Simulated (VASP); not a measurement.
# SrMg under changes of volume

One of the cells (43.714 Å³/atom); the others are scaled copies at fixed shape and fractional positions:

```
Sr Mg
1.0
     0.00000    3.52269    3.52269
     3.52269    0.00000    3.52269
     3.52269    3.52269    0.00000
Sr Mg
1 1
Cartesian
  3.5227 3.5227 3.5227
  0.0000 0.0000 0.0000
```

The cell comes from a database or a generator and needn't be the stable form of this composition.

```yaml
Program: VASP 6.6.1
Functional: PBE
Potentials_or_basis: VASP PAW PBE potentials, release 64 (Sr_sv, Mg)
Cutoff: 520 eV
k_mesh: 7 × 7 × 7
Occupations: fermi-dirac, width 0.05 eV
Spin: no spin polarisation
```

| volume (Å³/atom) | energy over the lowest point (meV/atom) | pressure (GPa) |
| --- | --- | --- |
| 40.286 | 11.11 | 1.2 |
| 41.143 | 5.46 | 0.8 |
| 42.000 | ? | ? |
| 43.714 | 0.00 | -0.2 |
| 44.571 | 1.46 | -0.4 |
| 45.429 | 4.32 | -0.7 |

What does the run at 42.000 Å³/atom give?

Energy over the lowest point 1.84 meV/atom; pressure 0.5 GPa.

Worked out: A Birch-Murnaghan fit of order 3 (a polynomial in V^(-2/3)) to the other rows has its minimum at 43.32 Å³/atom with B0 = V·E''(V) = 15.1 GPa and B' = 3.7. It gives 1.84 meV/atom at 42.000 Å³/atom, against the run's 1.84, and -dE/dV = 0.5 GPa, against 0.5.

Energies are extrapolated to zero smearing.

Cost: 6 timed runs behind this (PBE equation of state; inputs of 2 atoms) took 12 to 18 s of wall time each (median 17 s), on one MPI rank of AMD EPYC 9R45 (Zen 5). Launch command: `mpirun -np 1 vasp_std > vasp.out`. The hosts were shared, so the times are rough.
